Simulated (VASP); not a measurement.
# HgPt (P4/mmm) in VASP: notebook

Runs on HgPt. Level: r2SCAN. Tasks: single point.

All numbers are computed with VASP 6.6.1; they aren't measurements. Logs are shortened: lines on timing, memory, paths and dates and some standing lists are left out, and cuts for length are marked.

## (1) The cell of the first run

The structure is tetragonal, space group P4/mmm (No. 123). Conventional cell: a = 3.063 Å, b = 3.063 Å, c = 3.975 Å, α = 90.00°, β = 90.00°, γ = 90.00°. Hg (site symmetry 4/mmm) has 8 Pt at 2.94 Å and 6 Hg at 3.06 to 3.98 Å within 4.0 Å. Within 4.0 Å of Pt (site symmetry 4/mmm) lie 8 Hg at 2.94 Å and 6 Pt at 3.06 to 3.98 Å.

## (2) Single point, r2SCAN (18.65 Å³/atom)

Input file POSCAR:

```
HgPt
1.0
    3.0628204501      0.0000000000      0.0000000000
    0.0000000000      3.0628204501      0.0000000000
    0.0000000000      0.0000000000      3.9753555040
Hg Pt
1 1
Direct
    0.0000000000      0.0000000000      0.0000000000
    0.5000000000      0.5000000000      0.5000000000
```

Input file INCAR.step1:

```
SYSTEM = HgPt
ALGO = Normal
EDIFF = 1E-4
ENCUT = 520
GGA = PE
ISMEAR = 0
LASPH = .TRUE.
LCHARG = .FALSE.
LREAL = .FALSE.
LWAVE = .TRUE.
NBANDS = 18
NELM = 80
PREC = Accurate
SIGMA = 0.1
```

Input file INCAR.step2:

```
SYSTEM = HgPt
ALGO = Normal
EDIFF = 1E-7
ENCUT = 520
ISIF = 2
ISMEAR = 0
ISTART = 1
LASPH = .TRUE.
LCHARG = .FALSE.
LMIXTAU = .TRUE.
LREAL = .FALSE.
LWAVE = .FALSE.
METAGGA = R2SCAN
NBANDS = 18
NELM = 80
PREC = Accurate
SIGMA = 0.1
```

Input file KPOINTS:

```
k-points
0
G
  14 14 12
  0 0 0
```

Potentials or basis: VASP PAW PBE potentials, release 64 (Hg, Pt).

Command:

```console
cat potpaw_PBE.64/Hg/POTCAR potpaw_PBE.64/Pt/POTCAR > POTCAR
cp INCAR.step1 INCAR
mpirun -np 1 vasp_std > vasp.out
cp INCAR.step2 INCAR
mpirun -np 1 vasp_std > vasp.out
```

OUTCAR:

```text
SYSTEM = HgPt
   EDIFF = 1E-7
   ENCUT = 520
   ISIF = 2
   ISMEAR = 0
   ISTART = 1
   LASPH = .TRUE.
   LREAL = .FALSE.
   METAGGA = R2SCAN
   NELM = 80
   PREC = Accurate

 ion  position               nearest neighbor table
   1  0.000  0.000  0.000-   2 2.94   2 2.94   2 2.94   2 2.94   2 2.94   2 2.94   2 2.94   2 2.94

   2  0.500  0.500  0.500-   1 2.94   1 2.94   1 2.94   1 2.94   1 2.94   1 2.94   1 2.94   1 2.94

  LATTYP: Found a simple tetragonal cell.
 ALAT       =     3.0628204501
 C/A-ratio  =     1.2979394544

  Lattice vectors:

 A1 = (   3.0628204501,   0.0000000000,   0.0000000000)
 A2 = (   0.0000000000,   3.0628204501,   0.0000000000)
 A3 = (   0.0000000000,   0.0000000000,   3.9753555040)

Analysis of symmetry for initial positions (statically):
=====================================================================
 Subroutine PRICEL returns:
 Original cell was already a primitive cell.

 Routine SETGRP: Setting up the symmetry group for a
 simple tetragonal supercell.

 Subroutine GETGRP returns: Found 16 space group operations
 (whereof 16 operations were pure point group operations)
 out of a pool of 16 trial point group operations.

The static configuration has the point symmetry D_4h.

Analysis of symmetry for dynamics (positions and initial velocities):
=====================================================================
 Subroutine PRICEL returns:
 Original cell was already a primitive cell.

 Routine SETGRP: Setting up the symmetry group for a
 simple tetragonal supercell.

 Subroutine GETGRP returns: Found 16 space group operations
 (whereof 16 operations were pure point group operations)
 out of a pool of 16 trial point group operations.

The dynamic configuration has the point symmetry D_4h.

 Subroutine INISYM returns: Found 16 space group operations
 (whereof 16 operations are pure point group operations),
 and found     1 'primitive' translations

----------------------------------------------------------------------------------------

                                     Primitive cell

  volume of cell :      37.2923

  direct lattice vectors                    reciprocal lattice vectors
     3.062820450  0.000000000  0.000000000     0.326496449  0.000000000  0.000000000
     0.000000000  3.062820450  0.000000000     0.000000000  0.326496449  0.000000000
     0.000000000  0.000000000  3.975355504     0.000000000  0.000000000  0.251549830

  length of vectors
     3.062820450  3.062820450  3.975355504     0.326496449  0.326496449  0.251549830

  position of ions in fractional coordinates (direct lattice)
     0.000000000  0.000000000  0.000000000
     0.500000000  0.500000000  0.500000000

  ion indices of the primitive-cell ions
   primitive index   ion index
                 1           1
                 2           2

----------------------------------------------------------------------------------------

 KPOINTS: k-points

Automatic generation of k-mesh.
 Grid dimensions read from file:
 generate k-points for:   14   14   12

 Generating k-lattice:

  Cartesian coordinates                     Fractional coordinates (reciprocal lattice)
     0.023321175  0.000000000  0.000000000     0.071428571  0.000000000  0.000000000
     0.000000000  0.023321175  0.000000000     0.000000000  0.071428571  0.000000000
     0.000000000  0.000000000  0.020962486     0.000000000  0.000000000  0.083333333

  Length of vectors
     0.023321175  0.023321175  0.020962486

  Shift w.r.t. Gamma in fractional coordinates (k-lattice)
     0.000000000  0.000000000  0.000000000

 Subroutine IBZKPT returns following result:
 ===========================================

 Found    252 irreducible k-points:

 Following reciprocal coordinates:
            Coordinates               Weight
  0.000000  0.000000  0.000000      1.000000
  0.071429  0.000000  0.000000      4.000000
  0.142857  0.000000  0.000000      4.000000
  0.214286  0.000000  0.000000      4.000000
  0.285714  0.000000  0.000000      4.000000
  0.357143  0.000000  0.000000      4.000000
[... 16 lines left out ...]
  0.285714  0.214286  0.000000      8.000000
  0.357143  0.214286  0.000000      8.000000
 [... further k-points ...]
   k-points           NKPTS =    252   k-points in BZ     NKDIM =    252   number of bands    NBANDS=     18
   number of dos      NEDOS =    301   number of ions     NIONS =      2
   total plane-waves  NPLWV =  17280
   dimension x,y,z NGX =    24 NGY =   24 NGZ =   30
   dimension x,y,z NGXF=    48 NGYF=   48 NGZF=   60
   ions per type =               1   1
   NGX,Y,Z   is equivalent  to a cutoff of  13.03, 13.03, 12.55 a.u.
   NGXF,Y,Z  is equivalent  to a cutoff of  26.05, 26.05, 25.09 a.u.
 SYSTEM =  HgPt
   PREC   = accura    normal or accurate (medium, high low for compatibility)
   ISTART =      1    job   : 0-new  1-cont  2-samecut
   ICHARG =      0    charge: 1-file 2-atom 10-const
   ISPIN  =      1    spin polarized calculation?
   LNONCOLLINEAR =      F non collinear calculations
   LSORBIT =      F    spin-orbit coupling
   LASPH  =      T    aspherical Exc in radial PAW
   ENCUT  =  520.0 eV  38.22 Ry    6.18 a.u.   5.69  5.69  7.39*2*pi/ulx,y,z
   NELM   =     80;   NELMIN=  2; NELMDL=  0     # of ELM steps
   EDIFF  = 0.1E-06   stopping-criterion for ELM
   LREAL  =      F    real-space projection
   EDIFFG = 0.1E-05   stopping-criterion for IOM
   NSW    =      0    number of steps for IOM
   IBRION =     -1    ionic relax: 0-MD 1-quasi-New 2-CG
   NFREE  =      0    steps in history (QN), initial steepest desc. (CG)
   ISIF   =      2    stress and relaxation
   ISYM   =      2    0-nonsym 1-usesym 2-fastsym
   POTIM  = 0.5000    time-step for ionic-motion
   TEBEG  =    0.0;   TEEND  =   0.0 temperature during run
   PSTRESS=    0.0 pullay stress
   NELECT =      22.0000    total number of electrons
   NUPDOWN=      -1.0000    fix difference up-down
   EMIN   =  10.00;   EMAX   =-10.00  energy-range for DOS
   EFERMI =   0.00;   METHOD = LEGACY
   ISMEAR =     0;   SIGMA  =   0.10  broadening in eV -4-tet -1-fermi 0-gaus
   EFERMI_NEDOS =   21; number of points for ismear=-14 and -15
   IALGO  =     38    algorithm
   IMIX   =      4    mixing-type and parameters
     AMIX     =   0.40;   BMIX     =  1.00
     AMIX_MAG =   1.60;   BMIX_MAG =  1.00
  volume/ion in A,a.u.               =      18.65       125.83
  Fermi-wavevector in a.u.,A,eV,Ry     =   1.373017  2.594627 25.649387  1.885177
  Thomas-Fermi vector in A             =   2.498572
   LORBIT       =      0    0 simple, 1 ext, 2 COOP (PROOUT), +10 PAW based schemes
   METAGGA = R2SCAN    functional components
   LHFCALC =     F    Hartree Fock is set to
   AEXX    =    0.0000 exact exchange contribution
   IVDW    =     0    specifies the selected vdW correction
   LEPSILON=     F    determine dielectric tensor
   LRPA    =     F    only Hartree local field effects (RPA)
 non-spin polarized calculation
 Gauss-broadening in eV      SIGMA  =   0.10
  energy-cutoff  :      520.00
  volume of cell :       37.29
 maximum number of plane-waves:      1022
 NGX is ok and might be reduce to    24
   NGX = 11   NGY = 11   NGZ = 15

 number of electron      22.0000004 magnetization

 Free energy of the ion-electron system (eV)
  ---------------------------------------------------
  ext. energy  EPLUGINS =         0.00000000
  ---------------------------------------------------
  free energy    TOTEN  =      -100.77864626 eV

  energy without entropy =     -100.77585946  energy(sigma->0) =     -100.77725286

 E-fermi :   5.9946     XC(G=0): -13.0787

 val. band max:        5.9875391970   @ k =   0.1429   0.0000   0.2500
 cond. band min:       6.0076380686   @ k =   0.3571   0.2143   0.5000
 fundamental gap:      0.0200988716
 Fermi energy:         5.9945660637

 k-point     1 :       0.0000    0.0000    0.0000
  band No.  band energies     occupation
      1      -3.8858      2.00000
      2      -2.5386      2.00000
      3      -2.2643      2.00000
      4      -1.0649      2.00000
      5      -1.0649      2.00000
      6      -0.5864      2.00000
[... 10 lines left out ...]
     17      21.6163      0.00000
     18      23.4414      0.00000

 k-point     2 :       0.0714    0.0000    0.0000
  band No.  band energies     occupation
      1      -3.7777      2.00000
      2      -2.4942      2.00000
      3      -2.2220      2.00000
      4      -1.1003      2.00000
      5      -1.0505      2.00000
      6      -0.6164      2.00000
[... 10 lines left out ...]
     17      21.9469      0.00000
     18      23.5829      0.00000

 k-point     3 :       0.1429    0.0000    0.0000
  band No.  band energies     occupation
      1      -3.4666      2.00000
      2      -2.3740      2.00000
      3      -2.0866      2.00000
      4      -1.1981      2.00000
      5      -1.0096      2.00000
      6      -0.6994      2.00000
[... 10 lines left out ...]
     17      22.0057      0.00000
     18      22.9631      0.00000

 k-point     4 :       0.2143    0.0000    0.0000
  band No.  band energies     occupation
      1      -3.0089      2.00000
      2      -2.1893      2.00000
      3      -1.8410      2.00000
      4      -1.3358      2.00000
      5      -0.9492      2.00000
      6      -0.8167      2.00000
[... 375 lines left out ...]
      4      -1.4801      2.00000
      5      -1.2124      2.00000
      6      -0.8868      2.00000
[... 10 lines left out ...]
     17      21.7700      0.00000
     18      22.3150      0.00000

 k-point    23 :       0.2857    0.2143    0.0000
  band No.  band energies     occupation
      1      -2.0039      2.00000
      2      -1.6741      2.00000
      3      -1.6147      2.00000
      4      -1.4926      2.00000
      5      -1.3003      2.00000
      6      -0.5606      2.00000
[... 10 lines left out ...]
     17      20.5178      0.00000
     18      20.8092      0.00000

 k-point    24 :       0.3571    0.2143    0.0000
  band No.  band energies     occupation
      1      -1.9418      2.00000
      2      -1.7516      2.00000
      3      -1.5994      2.00000
      4      -1.3644      2.00000
      5      -1.3589      2.00000
      6       0.2080      2.00000
[... 10 lines left out ...]
     17      19.1098      0.00000
     18      19.6173      0.00000

 [... further k-points ...]
[... 5 lines left out ...]
  --------------------------------------------------------------------------------------
  -------------------------------------------------------------------------------------
  Total       -1.6190457     -1.6190457     -1.5728793      0.0000000      0.0000000      0.0000000
  in kB      -69.5585686    -69.5585686    -67.5751354      0.0000000      0.0000000      0.0000000
  external PRESSURE =     -68.8974242 kB  Pullay stress =       0.0000000 kB

 VOLUME and BASIS-vectors are now :
 -----------------------------------------------------------------------------
  energy-cutoff  :      520.00
  volume of cell :       37.29
      direct lattice vectors                 reciprocal lattice vectors
     3.062820450  0.000000000  0.000000000     0.326496449  0.000000000  0.000000000
     0.000000000  3.062820450  0.000000000     0.000000000  0.326496449  0.000000000
     0.000000000  0.000000000  3.975355504     0.000000000  0.000000000  0.251549830

 POSITION                                       TOTAL-FORCE (eV/Angst)
 -----------------------------------------------------------------------------------
      0.00000      0.00000      0.00000         0.000000      0.000000      0.000000
      1.53141      1.53141      1.98768         0.000000      0.000000      0.000000
 -----------------------------------------------------------------------------------
    total drift:                                0.000000      0.000000     -0.000000

  FREE ENERGIE OF THE ION-ELECTRON SYSTEM (eV)
  ---------------------------------------------------
  free  energy   TOTEN  =      -100.7786462557 eV

  energy  without entropy=     -100.7758594576  energy(sigma->0) =     -100.77725286
```

It took 5.2 min on 1 thread of Intel Xeon 8259CL, shared host; peak memory 0.3 GiB.

What came out:

| Item | Value |
| --- | --- |
| Free energy | -100.7786 eV |
| Pressure | -6.9 GPa |
| Band gap on the k mesh | zero (bands 11 and 12 overlap by 3.81 eV) |

Stress tensor (GPa, compression positive):
```
-6.96  0.00  0.00
 0.00 -6.96  0.00
 0.00  0.00 -6.76
```

Caveat: the cell stands under tension; the PAW data sets were made with another functional, which shifts forces and pressure a little; spin-orbit coupling is left out, which moves the levels of the heavy elements.

(Part 1 of 2 ends here.)

The gap in the log of VASP goes by the Fermi energy; the results here count the filled bands.